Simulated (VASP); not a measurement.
Set up this calculation in VASP 6.6.1, as the native input.

| Item | Value |
| --- | --- |
| Task | single point |
| Functional | PBE |
| Potentials or basis | VASP PAW PBE potentials, release 64 (Sn_d) |
| Cutoff | 250 eV |
| k mesh | 3 × 3 × 3 |
| Occupations | gaussian, width 0.05 eV |
| Spin | no spin polarisation |
| Further INCAR settings | PREC = Normal; ALGO = Normal; EDIFF = 1e-05 |

The structure of Sn lies in POSCAR:

```
Sn
1.0
    0.0000000000      3.2333428000      3.2333428000
    3.2333428000      0.0000000000      3.2333428000
    3.2333428000      3.2333428000      0.0000000000
Sn
2
Direct
    0.7500000000      0.7500000000      0.7500000000
    0.5000000000      0.5000000000      0.5000000000
```

This isn't the form of Sn at room conditions, which is tetragonal (white tin).

The input as run:

INCAR

```
PREC = Normal ; ENCUT = 250
EDIFF = 1E-5 ; ISMEAR = 0
SIGMA = 0.05 ; LREAL = F
LASPH = T ; NELM = 40
ALGO = Normal ; ISIF = 2
LWAVE = F ; LCHARG = F
```

KPOINTS

```
k-points
0
Gamma
  3 3 3
```

Potentials or basis: VASP PAW PBE potentials, release 64 (Sn_d).

Run with:

```bash
$ cat potpaw_PBE.64/Sn_d/POTCAR > POTCAR
$ mpirun -np 1 vasp_std > vasp.out
```

Results of the run:

- Band gap on the k mesh: none (metal or under the smearing width)

Caveat: the k mesh is coarse (spacing up to 0.56 Å⁻¹), so the values aren't converged.

Wall time 2.7 s on 1 thread of Intel(R) Xeon(R) Platinum 8488C (Sapphire Rapids), with other jobs on the host, peak memory 0.11 GiB.
